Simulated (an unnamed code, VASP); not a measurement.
# Cross-check of SnS between VASP and the unnamed code, part 2 of 2

Aim: how closely do two programs agree when they are given the same cell, functional and k mesh?

VASP 6.6.1 and the unnamed code.

So far. Step 2 (unnamed code: elastic constants, PBEsol): The run ends at a pressure of 0.41 GPa.

### 3. VASP: elastic constants, PBEsol

Level of this step: PBEsol; plane waves and PAW (Sn_d, S) (VASP).

The same cell, functional, mesh and smearing now go to VASP, with its own data sets and cutoff.

Lines of VASP's logs that name or quote its potential files are left out.

The input, INCAR:

```
SYSTEM = SnS
PREC = Accurate
ENCUT = 700
EDIFF = 1E-08
NELM = 100
ISMEAR = 0
SIGMA = 0.03
LREAL = .FALSE.
ALGO = Normal
GGA = PS
NBANDS = 16
LORBIT = 11
LWAVE = .FALSE.
LCHARG = .FALSE.
KPAR = 4
IBRION = 6
NFREE = 2
POTIM = 0.015
ISIF = 3
NSW = 1
```

The input, POSCAR:

```
SnS
1.0
    0.0000000000      2.8633114661      2.8633114661
    2.8633114661      0.0000000000      2.8633114661
    2.8633114661      2.8633114661      0.0000000000
Sn S
1 1
Direct
    0.5000000000      0.5000000000      0.5000000000
    0.0000000000      0.0000000000      0.0000000000
```

The input, KPOINTS:

```
Automatic mesh
0
Gamma
8 8 8
0 0 0
```

PAW data sets: Sn_d and S (PBE family, release 64).

Launch:

```bash
$ mpirun -np 4 vasp_std
```

Numbers of over 12 decimals in the logs are rounded to 6 here.

The log of the run:

```text
[banner, memory and clock lines left out]
running    4 mpi-ranks, on    1 nodes
 distrk:  each k-point on    1 cores,    4 groups
 distr:  one band on    1 cores,    1 groups

 POSCAR found type information on POSCAR SnS
 POSCAR found :  2 types and       2 ions
|                                                                             |
|               ----> ADVICE to this user running VASP <----                  |
|                                                                             |
|     You enforced a specific xc type in the INCAR file but a different       |
|     [... a line on the potential file left out ...]
|     I HOPE YOU KNOW WHAT YOU ARE DOING!                                     |
|                                                                             |

 LDA part: xc-table for (Slater+PW92), standard interpolation
 POSCAR, INCAR and KPOINTS ok, starting setup
 FFT: planning ... GRIDC
 FFT: planning ... GRID_SOFT
 FFT: planning ... GRID
 WAVECAR not read
 entering main loop
       N       E                     dE             d eps       ncg     rms          rms(c)
DAV:   1     0.138575428270E+03    0.13858E+03   -0.12150E+04   936   0.199E+03
DAV:   2     0.321782213269E+01   -0.13536E+03   -0.13234E+03  1016   0.425E+02
DAV:   3    -0.947309882114E+01   -0.12691E+02   -0.12544E+02  1192   0.981E+01
DAV:   4    -0.976178248646E+01   -0.28868E+00   -0.28861E+00  1152   0.164E+01
DAV:   5    -0.976925648365E+01   -0.74740E-02   -0.74739E-02  1320   0.260E+00    0.622E+00
DAV:   6    -0.952349479725E+01    0.24576E+00   -0.69742E-01  1408   0.548E+00    0.403E+00
DAV:   7    -0.952021311073E+01    0.32817E-02   -0.72550E-02  1224   0.144E+00    0.178E+00
DAV:   8    -0.951953663996E+01    0.67647E-03   -0.71995E-03  1184   0.733E-01    0.976E-02
DAV:   9    -0.951949155832E+01    0.45082E-04   -0.89104E-04  1440   0.213E-01    0.656E-02
DAV:  10    -0.951952682278E+01   -0.35264E-04   -0.10125E-04  1152   0.720E-02    0.162E-02
DAV:  11    -0.951952812273E+01   -0.13000E-05   -0.54600E-06  1264   0.188E-02    0.702E-03
DAV:  12    -0.951952805781E+01    0.64926E-07   -0.51016E-07  1224   0.834E-03    0.339E-03
DAV:  13    -0.951952801795E+01    0.39851E-07   -0.40356E-08  1184   0.187E-03    0.240E-04
DAV:  14    -0.951952799199E+01    0.25964E-07   -0.50931E-09   856   0.948E-04    0.176E-04
DAV:  15    -0.951952799433E+01   -0.23356E-08   -0.81036E-10   688   0.226E-04
   1 F= -.95195280E+01 E0= -.95195280E+01  d E =-.240257E-19
[... from here on, the cycles between the ionic steps are left out ...]
   2 F= -.95166697E+01 E0= -.95166697E+01  d E =-.100769E-20
   3 F= -.95118390E+01 E0= -.95118390E+01  d E =-.174255E-16
   9 F= -.95188947E+01 E0= -.95188947E+01  d E =-.237147E-13
  10 F= -.95188947E+01 E0= -.95188947E+01  d E =-.253328E-13
  11 F= -.95188947E+01 E0= -.95188947E+01  d E =-.270370E-13
  12 F= -.95188947E+01 E0= -.95188947E+01  d E =-.164350E-13
  13 F= -.95188947E+01 E0= -.95188947E+01  d E =-.269960E-13
  14 F= -.95194868E+01 E0= -.95194868E+01  d E =-.265098E-19
  15 F= -.95194868E+01 E0= -.95194868E+01  d E =-.265218E-19
  16 F= -.95194853E+01 E0= -.95194853E+01  d E =-.265696E-19
 Finite differences progress:
  Degree of freedom:   8/  8
  Displacement:        1/  2
  Total:              15/ 16
 bond charge predicted
       N       E                     dE             d eps       ncg     rms          rms(c)
DAV:   1    -0.951584579907E+01    0.36395E-02   -0.71643E-01  1888   0.326E+00    0.265E-01
DAV:   2    -0.951958776117E+01   -0.37420E-02   -0.39308E-02  2368   0.121E+00    0.604E-02
DAV:   3    -0.951952018981E+01    0.67571E-04   -0.59131E-04  2384   0.156E-01    0.413E-02
DAV:   4    -0.951948334311E+01    0.36847E-04   -0.21475E-04  2400   0.750E-02    0.163E-02
DAV:   5    -0.951948569197E+01   -0.23489E-05   -0.45676E-05  2168   0.366E-02    0.168E-02
DAV:   6    -0.951948545163E+01    0.24034E-06   -0.35203E-06  2360   0.115E-02    0.101E-02
DAV:   7    -0.951948530030E+01    0.15133E-06   -0.53742E-07  2408   0.504E-03    0.189E-03
DAV:   8    -0.951948530575E+01   -0.54542E-08   -0.89133E-08  2296   0.168E-03
  17 F= -.95194853E+01 E0= -.95194853E+01  d E =-.265358E-19
 Finite differences progress:
  Degree of freedom:   8/  8
  Displacement:        2/  2
  Total:              16/ 16
```

Hardware: 4 MPI ranks of Intel Xeon Platinum 8488C (Sapphire Rapids), shared host.

Parts of OUTCAR (step 3):

```text
ion  position               nearest neighbor table
   1  0.500  0.500  0.500-   2 2.86   2 2.86   2 2.86   2 2.86   2 2.86   2 2.86
   2  0.000  0.000  0.000-   1 2.86   1 2.86   1 2.86   1 2.86   1 2.86   1 2.86

  LATTYP: Found a face centered cubic cell.
 ALAT       =     5.7266229322

 Subroutine GETGRP returns: Found 48 space group operations
 (whereof 48 operations were pure point group operations)

The static configuration has the point symmetry O_h .

 Found     29 irreducible k-points:

   k-points           NKPTS =     29   k-points in BZ     NKDIM =     29   number of bands    NBANDS=     16

   dimension x,y,z NGX =    36 NGY =   36 NGZ =   36
   dimension x,y,z NGXF=    72 NGYF=   72 NGZF=   72

   ENCUT  =  700.0 eV  51.45 Ry    7.17 a.u.   8.74  8.74  8.74*2*pi/ulx,y,z

   NELECT =      20.0000    total number of electrons

 k-points in reciprocal lattice and weights: Automatic mesh
   0.00000000  0.00000000  0.00000000       0.002
   0.12500000  0.00000000  0.00000000       0.016
   0.25000000  0.00000000  0.00000000       0.016
   0.37500000  0.00000000  0.00000000       0.016
   0.50000000  0.00000000  0.00000000       0.008
   0.12500000  0.12500000  0.00000000       0.012
   0.25000000  0.12500000  0.00000000       0.047
   0.37500000  0.12500000  0.00000000       0.047
   0.50000000  0.12500000  0.00000000       0.047
[...]
-0.37500000  0.50000000  0.12500000       0.023
  -0.25000000  0.50000000  0.25000000       0.012

 average (electrostatic) potential at core
       1 -99.9888       2 -84.9713

 E-fermi :   7.0196

 k-point     1 :       0.0000    0.0000    0.0000
  band No.  band energies     occupation
    ...
      6      -7.3543      2.00000
      7       2.2391      2.00000
      8       4.2324      2.00000
      9       4.2331      2.00000
     10       4.2331      2.00000
     11      11.9016      0.00000
     12      11.9016      0.00000
     13      11.9060      0.00000
     14      12.7797      0.00000
     15      12.7837      0.00000
    ...

 k-point     2 :       0.1250    0.0000    0.0000
  band No.  band energies     occupation
    ...
      6      -7.2185      2.00000
      7       1.4014      2.00000
      8       4.2515      2.00000
      9       4.2520      2.00000
     10       4.9337      2.00000
     11      10.7143      0.00000
     12      10.9420      0.00000
     13      10.9449      0.00000
     14      12.9856      0.00000
     15      13.2161      0.00000
    ...

 k-point     3 :       0.2500    0.0000    0.0000
  band No.  band energies     occupation
    ...
      6      -6.8454      2.00000
      7       0.0516      2.00000
      8       4.3146      2.00000
      9       4.3153      2.00000
     10       5.8828      2.00000
     11       9.2622      0.00000
     12       9.6195      0.00000
     13       9.6208      0.00000
     14      13.2815      0.00000
     15      14.2123      0.00000
    ...

  Total        0.1429656      0.1409623      0.1409623      0.0000000      0.0000000      0.0000000
  in kB        4.8787242      4.8103607      4.8103607      0.0000000      0.0000000      0.0000000
  external PRESSURE =       4.8331485 kB  Pullay stress =       0.0000000 kB

  energy-cutoff  :      700.00
  volume of cell :       46.95
      direct lattice vectors                 reciprocal lattice vectors
     0.000000000  2.863311466  2.863311466    -0.174622987  0.174622987  0.174622987
     2.863311466  0.000000000  2.863311466     0.174622987 -0.174622987  0.174622987
     2.863311466  2.863311466  0.000000000     0.174622987  0.174622987 -0.174622987

 POSITION                                       TOTAL-FORCE (eV/Angst)
 -----------------------------------------------------------------------------------
      2.86331      2.86331      2.86331        -0.005752      0.000000      0.000000
     -0.01500      0.00000      0.00000         0.005752      0.000000      0.000000
 -----------------------------------------------------------------------------------
    total drift:                                0.000001     -0.000000     -0.000000

  FREE ENERGIE OF THE ION-ELECTRON SYSTEM (eV)
  ---------------------------------------------------
  free  energy   TOTEN  =        -9.5194853058 eV

  energy  without entropy=       -9.5194853058  energy(sigma->0) =       -9.51948531

  SYMMETRIZED ELASTIC MODULI (kBar)
 Direction    XX          YY          ZZ          XY          YZ          ZX
 --------------------------------------------------------------------------------
 XX        1595.8392    144.6567    144.6567     -0.0000     -0.0000      0.0000
 YY         144.6567   1595.8392    144.6567     -0.0000      0.0000      0.0000
 ZZ         144.6567    144.6567   1595.8392      0.0000      0.0000      0.0000
 XY          -0.0000     -0.0000      0.0000    194.2369      0.0000      0.0000
 YZ          -0.0000      0.0000      0.0000      0.0000    194.2369     -0.0000
 ZX           0.0000      0.0000      0.0000      0.0000     -0.0000    194.2369
 --------------------------------------------------------------------------------

 Eigenvectors and eigenvalues of the dynamical matrix
 ----------------------------------------------------

   1 f  =    1.923498 THz    12.085696 2PiTHz   64.160994 cm-1     7.954946 meV
             X         Y         Z           dx          dy          dz
      2.863311  2.863311  2.863311    -0.000000   -0.458088    0.000000
      0.000000  0.000000  0.000000     0.000000    0.888907    0.000000

   2 f  =    1.923498 THz    12.085696 2PiTHz   64.160994 cm-1     7.954946 meV
             X         Y         Z           dx          dy          dz
      2.863311  2.863311  2.863311     0.458088   -0.000000    0.000000
      0.000000  0.000000  0.000000    -0.888907    0.000000    0.000000

   3 f  =    1.923498 THz    12.085696 2PiTHz   64.160994 cm-1     7.954946 meV
             X         Y         Z           dx          dy          dz
      2.863311  2.863311  2.863311     0.000000    0.000000   -0.458088
      0.000000  0.000000  0.000000     0.000000   -0.000000    0.888907

   4 f/i=    0.006664 THz     0.041874 2PiTHz    0.222301 cm-1     0.027562 meV
             X         Y         Z           dx          dy          dz
      2.863311  2.863311  2.863311     0.069174    0.678066    0.570611
      0.000000  0.000000  0.000000     0.035648    0.349434    0.294058

   5 f/i=    0.006664 THz     0.041874 2PiTHz    0.222301 cm-1     0.027562 meV
             X         Y         Z           dx          dy          dz
      2.863311  2.863311  2.863311    -0.877560   -0.027369    0.138909
      0.000000  0.000000  0.000000    -0.452240   -0.014104    0.071585

   6 f/i=    0.006664 THz     0.041874 2PiTHz    0.222301 cm-1     0.027562 meV
             X         Y         Z           dx          dy          dz
      2.863311  2.863311  2.863311     0.123530   -0.574136    0.667281
      0.000000  0.000000  0.000000     0.063660   -0.295875    0.343875

 ELASTIC MODULI CONTR FROM IONIC RELAXATION (kBar)
 Direction    XX          YY          ZZ          XY          YZ          ZX
 --------------------------------------------------------------------------------
 XX           0.0000      0.0000      0.0000      0.0000      0.0000      0.0000
 YY           0.0000      0.0000      0.0000      0.0000      0.0000      0.0000
 ZZ           0.0000      0.0000      0.0000      0.0000      0.0000      0.0000
 XY           0.0000      0.0000      0.0000      0.0000      0.0000      0.0000
 YZ           0.0000      0.0000      0.0000      0.0000      0.0000      0.0000
 ZX           0.0000      0.0000      0.0000      0.0000      0.0000      0.0000
 --------------------------------------------------------------------------------

 TOTAL ELASTIC MODULI (kBar)
 Direction    XX          YY          ZZ          XY          YZ          ZX
 --------------------------------------------------------------------------------
 XX        1595.8392    144.6567    144.6567     -0.0000     -0.0000      0.0000
 YY         144.6567   1595.8392    144.6567     -0.0000      0.0000      0.0000
 ZZ         144.6567    144.6567   1595.8392      0.0000      0.0000      0.0000
 XY          -0.0000     -0.0000      0.0000    194.2369      0.0000      0.0000
 YZ          -0.0000      0.0000      0.0000      0.0000    194.2369     -0.0000
 ZX           0.0000      0.0000      0.0000      0.0000     -0.0000    194.2369
 --------------------------------------------------------------------------------

 total charge
# of ion       s       p       d       tot
------------------------------------------
    1        1.391   0.676  10.007  12.074
    2        1.359   2.285   0.000   3.644
--------------------------------------------------
tot          2.750   2.961  10.007  15.718

[... 3 further parts left out ...]
```

CONTCAR:

```
SnS
   1.00000000000000
     0.0000000000000000    2.8633114660999999    2.8633114660999999
     2.8633114660999999    0.0000000000000000    2.8633114660999999
     2.8633114660999999    2.8633114660999999    0.0000000000000000
  Sn              S
     1     1
Direct
     0.5000000000000000    0.5000000000000000    0.5000000000000000
     0.0026193448001713   -0.0026193448001713   -0.0026193448001713
```

### 4. Differences

Known differences besides the PAW data sets themselves: the cutoff is 420 eV in the unnamed code and 700 eV in VASP; the unnamed code makes its cores anew for this functional, VASP keeps those of its PBE data sets; VASP leaves aspherical gradient terms in its spheres out (LASPH is not set), the unnamed code keeps them. Total energies have different zeros and are not compared.

Compared:

```
 quantity  unnamed  VASP  difference
C11 (GPa)   159.2  159.6     -0.25 %
C22 (GPa)   159.2  159.6     -0.25 %
C33 (GPa)   159.2  159.6     -0.25 %
C12 (GPa)    14.9   14.5     +3.18 %
C13 (GPa)    14.9   14.5     +3.18 %
C23 (GPa)    14.9   14.5     +3.18 %
C44 (GPa)    19.5   19.4     +0.62 %
C55 (GPa)    19.5   19.4     +0.62 %
C66 (GPa)    19.5   19.4     +0.62 %
```

### 5. What came out

```
difference in C12 (elastic constants, PBEsol) : 3.2 %
```

**Reading.** The difference in C12 is 3.2 % (elastic constants, PBEsol), within the 5 % picked in this series as the mark of a large difference. How closely two codes agree says nothing of how well the functional describes the real material.

[Lines on the potential files, build, host, timing and source positions are cut from VASP's logs without a mark.]

[Logs are printed without paths, hosts, clocks, repeated set-up lines and the standing remarks that a program may print on its own settings, such as how far it seeks lower states.]

[Hosts, paths, dates, database ids (printed as entryN), source tags and the programs' standing remarks are cut or masked in the printed files.]
